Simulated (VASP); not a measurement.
# Ga2Pt (Fm-3m) in VASP: relaxation of the atoms with r2SCAN

Aim: the relaxation of the atoms of Ga2Pt with r2SCAN.

Everything below comes from runs of VASP 6.6.1. Logs are shortened: lines on timing, memory, paths and dates and some standing lists are left out, and cuts for length are marked.

## Step 1: The cell of the first run

It takes space group Fm-3m (No. 225, cubic). The conventional cell has a = 6.050 Å, b = 6.050 Å, c = 6.050 Å, α = 90.00°, β = 90.00°, γ = 90.00°. Ga (site symmetry -43m) has 4 Pt at 2.62 Å and 6 Ga at 3.03 Å within 3.5 Å. Within 3.5 Å of Pt (site symmetry m-3m) lie 8 Ga at 2.62 Å.

## Step 2: Relaxation of the atoms, r2SCAN

POSCAR

```
Ga2Pt
1.0
    0.0000000000      3.0251685200      3.0251685200
    3.0251685200      0.0000000000      3.0251685200
    3.0251685200      3.0251685200      0.0000000000
Ga Pt
2 1
Direct
    0.2500000000      0.2500000000      0.2500000000
    0.7500000000      0.7500000000      0.7500000000
    0.0000000000      0.0000000000      0.0000000000
```

INCAR.step1

```
PREC     = Accurate       # precision mode
ENCUT    = 520            # plane-wave cutoff, eV
ISMEAR   = -1             # smearing method
SIGMA    = 0.1            # smearing width, eV
LREAL    = F              # projectors in reciprocal space
LASPH    = T              # aspherical terms in the spheres
NELM     = 60             # most SCF steps
GGA      = PE             # functional
ALGO     = Normal         # electronic algorithm
EDIFF    = 1E-4           # SCF threshold, eV
LWAVE    = T              # write WAVECAR
LCHARG   = F              # write CHGCAR
```

INCAR.step2

```
PREC     = Accurate       # precision mode
ENCUT    = 520            # plane-wave cutoff, eV
EDIFF    = 1E-7           # SCF threshold, eV
ISMEAR   = -1             # smearing method
SIGMA    = 0.1            # smearing width, eV
LREAL    = F              # projectors in reciprocal space
LASPH    = T              # aspherical terms in the spheres
NELM     = 60             # most SCF steps
ALGO     = Normal         # electronic algorithm
ISIF     = 2              # what is computed and relaxed
LWAVE    = F              # write WAVECAR
LCHARG   = F              # write CHGCAR
METAGGA  = R2SCAN         # meta-GGA
LMIXTAU  = T            
IBRION   = 2              # ionic algorithm
NSW      = 50             # ionic steps
EDIFFG   = -0.01          # ionic threshold
ISTART   = 1
```

KPOINTS

```
regular mesh
0
Gamma
  10 10 10
```

Potentials or basis: VASP PAW PBE potentials, release 64 (Ga_d, Pt).

The run is started by

```
$ cat potpaw_PBE.64/Ga_d/POTCAR potpaw_PBE.64/Pt/POTCAR > POTCAR
$ cp INCAR.step1 INCAR
$ mpirun -np 1 vasp_std > vasp.out
$ cp INCAR.step2 INCAR
$ mpirun -np 1 vasp_std > vasp.out
```

OUTCAR:

```text
PREC = Accurate
   ENCUT = 520
   EDIFF = 1E-7
   ISMEAR = -1
   LREAL = F
   LASPH = T
   NELM = 60
   ISIF = 2
   METAGGA = R2SCAN
   IBRION = 2
   NSW = 50
   EDIFFG = -0.01
   ISTART = 1

 ion  position               nearest neighbor table
   1  0.250  0.250  0.250-   3 2.62   3 2.62   3 2.62   3 2.62
   2  0.750  0.750  0.750-   3 2.62   3 2.62   3 2.62   3 2.62
   3  0.000  0.000  0.000-   1 2.62   2 2.62   2 2.62   2 2.62   2 2.62   1 2.62   1 2.62   1 2.62

  LATTYP: Found a face centered cubic cell.
 ALAT       =     6.0503370400

  Lattice vectors:

 A1 = (   0.0000000000,   3.0251685200,   3.0251685200)
 A2 = (   3.0251685200,   0.0000000000,   3.0251685200)
 A3 = (   3.0251685200,   3.0251685200,   0.0000000000)

Analysis of symmetry for initial positions (statically):
=====================================================================
 Subroutine PRICEL returns:
 Original cell was already a primitive cell.

 Routine SETGRP: Setting up the symmetry group for a
 face centered cubic supercell.

 Subroutine GETGRP returns: Found 48 space group operations
 (whereof 48 operations were pure point group operations)
 out of a pool of 48 trial point group operations.

The static configuration has the point symmetry O_h .

Analysis of symmetry for dynamics (positions and initial velocities):
=====================================================================
 Subroutine PRICEL returns:
 Original cell was already a primitive cell.

 Routine SETGRP: Setting up the symmetry group for a
 face centered cubic supercell.

 Subroutine GETGRP returns: Found 48 space group operations
 (whereof 48 operations were pure point group operations)
 out of a pool of 48 trial point group operations.

The dynamic configuration has the point symmetry O_h .

 Subroutine INISYM returns: Found 48 space group operations
 (whereof 48 operations are pure point group operations),
 and found     1 'primitive' translations

----------------------------------------------------------------------------------------

                                     Primitive cell

  volume of cell :      55.3705

  direct lattice vectors                    reciprocal lattice vectors
[... 84 lines left out ...]
   LNONCOLLINEAR =      F non collinear calculations
   LSORBIT =      F    spin-orbit coupling
   LASPH  =      T    aspherical Exc in radial PAW
   ENCUT  =  520.0 eV  38.22 Ry    6.18 a.u.   7.95  7.95  7.95*2*pi/ulx,y,z
   NELM   =     60;   NELMIN=  2; NELMDL=  0     # of ELM steps
   EDIFF  = 0.1E-06   stopping-criterion for ELM
   LREAL  =      F    real-space projection
   EDIFFG = -.1E-01   stopping-criterion for IOM
   NSW    =     50    number of steps for IOM
   IBRION =      2    ionic relax: 0-MD 1-quasi-New 2-CG
   NFREE  =      1    steps in history (QN), initial steepest desc. (CG)
   ISIF   =      2    stress and relaxation
   ISYM   =      2    0-nonsym 1-usesym 2-fastsym
   POTIM  = 0.5000    time-step for ionic-motion
   TEBEG  =    0.0;   TEEND  =   0.0 temperature during run
   PSTRESS=    0.0 pullay stress
   NELECT =      36.0000    total number of electrons
   NUPDOWN=      -1.0000    fix difference up-down
   EMIN   =  10.00;   EMAX   =-10.00  energy-range for DOS
   EFERMI =   0.00;   METHOD = LEGACY
   ISMEAR =    -1;   SIGMA  =   0.10  broadening in eV -4-tet -1-fermi 0-gaus
   EFERMI_NEDOS =   21; number of points for ismear=-14 and -15
   IALGO  =     38    algorithm
   IMIX   =      4    mixing-type and parameters
     AMIX     =   0.40;   BMIX     =  1.00
     AMIX_MAG =   1.60;   BMIX_MAG =  1.00
  volume/ion in A,a.u.               =      18.46       124.55
  Fermi-wavevector in a.u.,A,eV,Ry     =   1.418239  2.680083 27.366784  2.011402
  Thomas-Fermi vector in A             =   2.539385
   LORBIT       =      0    0 simple, 1 ext, 2 COOP (PROOUT), +10 PAW based schemes
   METAGGA = R2SCAN    functional components
   LHFCALC =     F    Hartree Fock is set to
   AEXX    =    0.0000 exact exchange contribution
   IVDW    =     0    specifies the selected vdW correction
   LEPSILON=     F    determine dielectric tensor
   LRPA    =     F    only Hartree local field effects (RPA)
 conjugate gradient relaxation of ions
 non-spin polarized calculation
  energy-cutoff  :      520.00
  volume of cell :       55.37
 maximum number of plane-waves:      1524
   NGX = 15   NGY = 15   NGZ = 15

 number of electron      35.9999979 magnetization

 Free energy of the ion-electron system (eV)
  ---------------------------------------------------
  ext. energy  EPLUGINS =         0.00000000
  ---------------------------------------------------
  free energy    TOTEN  =       -76.24351496 eV

  energy without entropy =      -76.20670036  energy(sigma->0) =      -76.22510766

 E-fermi :   6.3116     XC(G=0): -12.3670

 val. band max:        6.2783541861   @ k =   0.5000   0.3000   0.1000
 cond. band min:       6.3256351648   @ k =   0.3000   0.3000   0.0000
 fundamental gap:      0.0472809788
 Fermi energy:         6.3116464093

 k-point     1 :       0.0000    0.0000    0.0000
  band No.  band energies     occupation
      1      -9.1660      2.00000
      2      -9.1660      2.00000
      3      -9.0767      2.00000
      4      -9.0767      2.00000
      5      -9.0766      2.00000
      6      -8.9266      2.00000
[... 589 lines left out ...]
     21      11.1125      0.00000
     22      14.6535      0.00000

 [... further k-points ...]

------------------------ aborting loop because EDIFF is reached ----------------------------------------

  FORCE on cell =-STRESS in cart. coord.  units (eV):
  Direction    XX          YY          ZZ          XY          YZ          ZX
  --------------------------------------------------------------------------------------
  -------------------------------------------------------------------------------------
  Total       -2.2631486     -2.2631486     -2.2631486      0.0000000      0.0000000     -0.0000000
  in kB      -65.4854697    -65.4854697    -65.4854697      0.0000000      0.0000000     -0.0000000
  external PRESSURE =     -65.4854697 kB  Pullay stress =       0.0000000 kB

 VOLUME and BASIS-vectors are now :
 -----------------------------------------------------------------------------
  energy-cutoff  :      520.00
  volume of cell :       55.37
      direct lattice vectors                 reciprocal lattice vectors
     0.000000000  3.025168520  3.025168520    -0.165280049  0.165280049  0.165280049
     3.025168520  0.000000000  3.025168520     0.165280049 -0.165280049  0.165280049
     3.025168520  3.025168520  0.000000000     0.165280049  0.165280049 -0.165280049

 POSITION                                       TOTAL-FORCE (eV/Angst)
 -----------------------------------------------------------------------------------
      1.51258      1.51258      1.51258        -0.000000     -0.000000     -0.000000
      4.53775      4.53775      4.53775         0.000000      0.000000      0.000000
      0.00000      0.00000      0.00000         0.000000      0.000000      0.000000
 -----------------------------------------------------------------------------------
    total drift:                               -0.000000     -0.000000      0.000000

  FREE ENERGIE OF THE ION-ELECTRON SYSTEM (eV)
  ---------------------------------------------------
  free  energy   TOTEN  =       -76.2435149641 eV

  energy  without entropy=      -76.2067003559  energy(sigma->0) =      -76.22510766

 reached required accuracy - stopping structural energy minimisation
```

OUTCAR.step1:

```text
PREC = Accurate
   ENCUT = 520
   ISMEAR = -1
   LREAL = F
   LASPH = T
[... 823 lines left out ...]
      1.51258      1.51258      1.51258         0.000000      0.000000      0.000000
      4.53775      4.53775      4.53775        -0.000000     -0.000000     -0.000000
      0.00000      0.00000      0.00000         0.000000      0.000000      0.000000
 -----------------------------------------------------------------------------------
    total drift:                               -0.000000     -0.000000      0.000000

  FREE ENERGIE OF THE ION-ELECTRON SYSTEM (eV)
  ---------------------------------------------------
  free  energy   TOTEN  =       -13.6420109651 eV

  energy  without entropy=      -13.6003440788  energy(sigma->0) =      -13.62117752
```

OSZICAR.step1:

```text
N       E                     dE             d eps       ncg     rms          rms(c)
DAV:   1     0.251368601514E+03    0.25137E+03   -0.18033E+04  2120   0.281E+03
DAV:   2     0.956391207209E+01   -0.24180E+03   -0.23373E+03  2226   0.519E+02
DAV:   3    -0.133697147277E+02   -0.22934E+02   -0.22556E+02  2354   0.129E+02
DAV:   4    -0.140028552090E+02   -0.63314E+00   -0.62656E+00  2548   0.224E+01
DAV:   5    -0.140182927361E+02   -0.15438E-01   -0.15430E-01  2686   0.321E+00    0.731E+00
DAV:   6    -0.137187847509E+02    0.29951E+00   -0.13192E+00  2356   0.903E+00    0.299E+00
DAV:   7    -0.136605340089E+02    0.58251E-01   -0.12881E-01  2744   0.429E+00    0.185E+00
DAV:   8    -0.136417041595E+02    0.18830E-01   -0.38248E-02  2574   0.153E+00    0.274E-01
DAV:   9    -0.136418109592E+02   -0.10680E-03   -0.44086E-03  2616   0.990E-01    0.129E-01
DAV:  10    -0.136419709373E+02   -0.15998E-03   -0.65442E-04  1998   0.215E-01    0.317E-02
DAV:  11    -0.136420109651E+02   -0.40028E-04   -0.18380E-04  1848   0.160E-01
   1 F= -.13642011E+02 E0= -.13621178E+02  d E =-.416669E-01
```

Run time: 5.5 min. Hardware: 1 thread of Oxide Virtual Turin-like, shared host; peak memory 0.19 GiB.

What came out:

* Free energy: -76.2435 eV
* Pressure after relaxing: -6.5 GPa
* Band gap on the k mesh: zero (bands 18 and 19 overlap by 6.88 eV)

Final structure:
```yaml
crystal:
  lattice:
    - [0.00000, 3.02517, 3.02517]
    - [3.02517, 0.00000, 3.02517]
    - [3.02517, 3.02517, 0.00000]
  atoms:
    - { symbol: Ga, position: [0.25000, 0.25000, 0.25000] }
    - { symbol: Ga, position: [0.75000, 0.75000, 0.75000] }
    - { symbol: Pt, position: [0.00000, 0.00000, 0.00000] }
```

Levels at points of the mesh, in eV from the Fermi level:
```tsv
k point	band 14	band 15	band 16	band 17	band 18	band 19	band 20	band 21	band 22
(0.00, 0.00, 0.00)	-4.91	-3.28	-3.28	0.08	5.15	5.15	5.15	5.15	5.15
(0.50, 0.00, 0.00)	-4.45	-3.37	-3.16	-3.16	1.30	1.30	3.26	3.88	5.42
(0.50, 0.50, 0.00)	-3.46	-3.46	-3.07	-2.89	-1.74	-1.74	1.74	4.38	10.53
```

Caveat: the relaxation stopped at its first step, so nothing moved; the PAW data sets were made with another functional, which shifts forces and pressure a little; spin-orbit coupling is left out, which moves the levels of the heavy elements.

The gap in the log of VASP goes by the Fermi energy; the results here count the filled bands.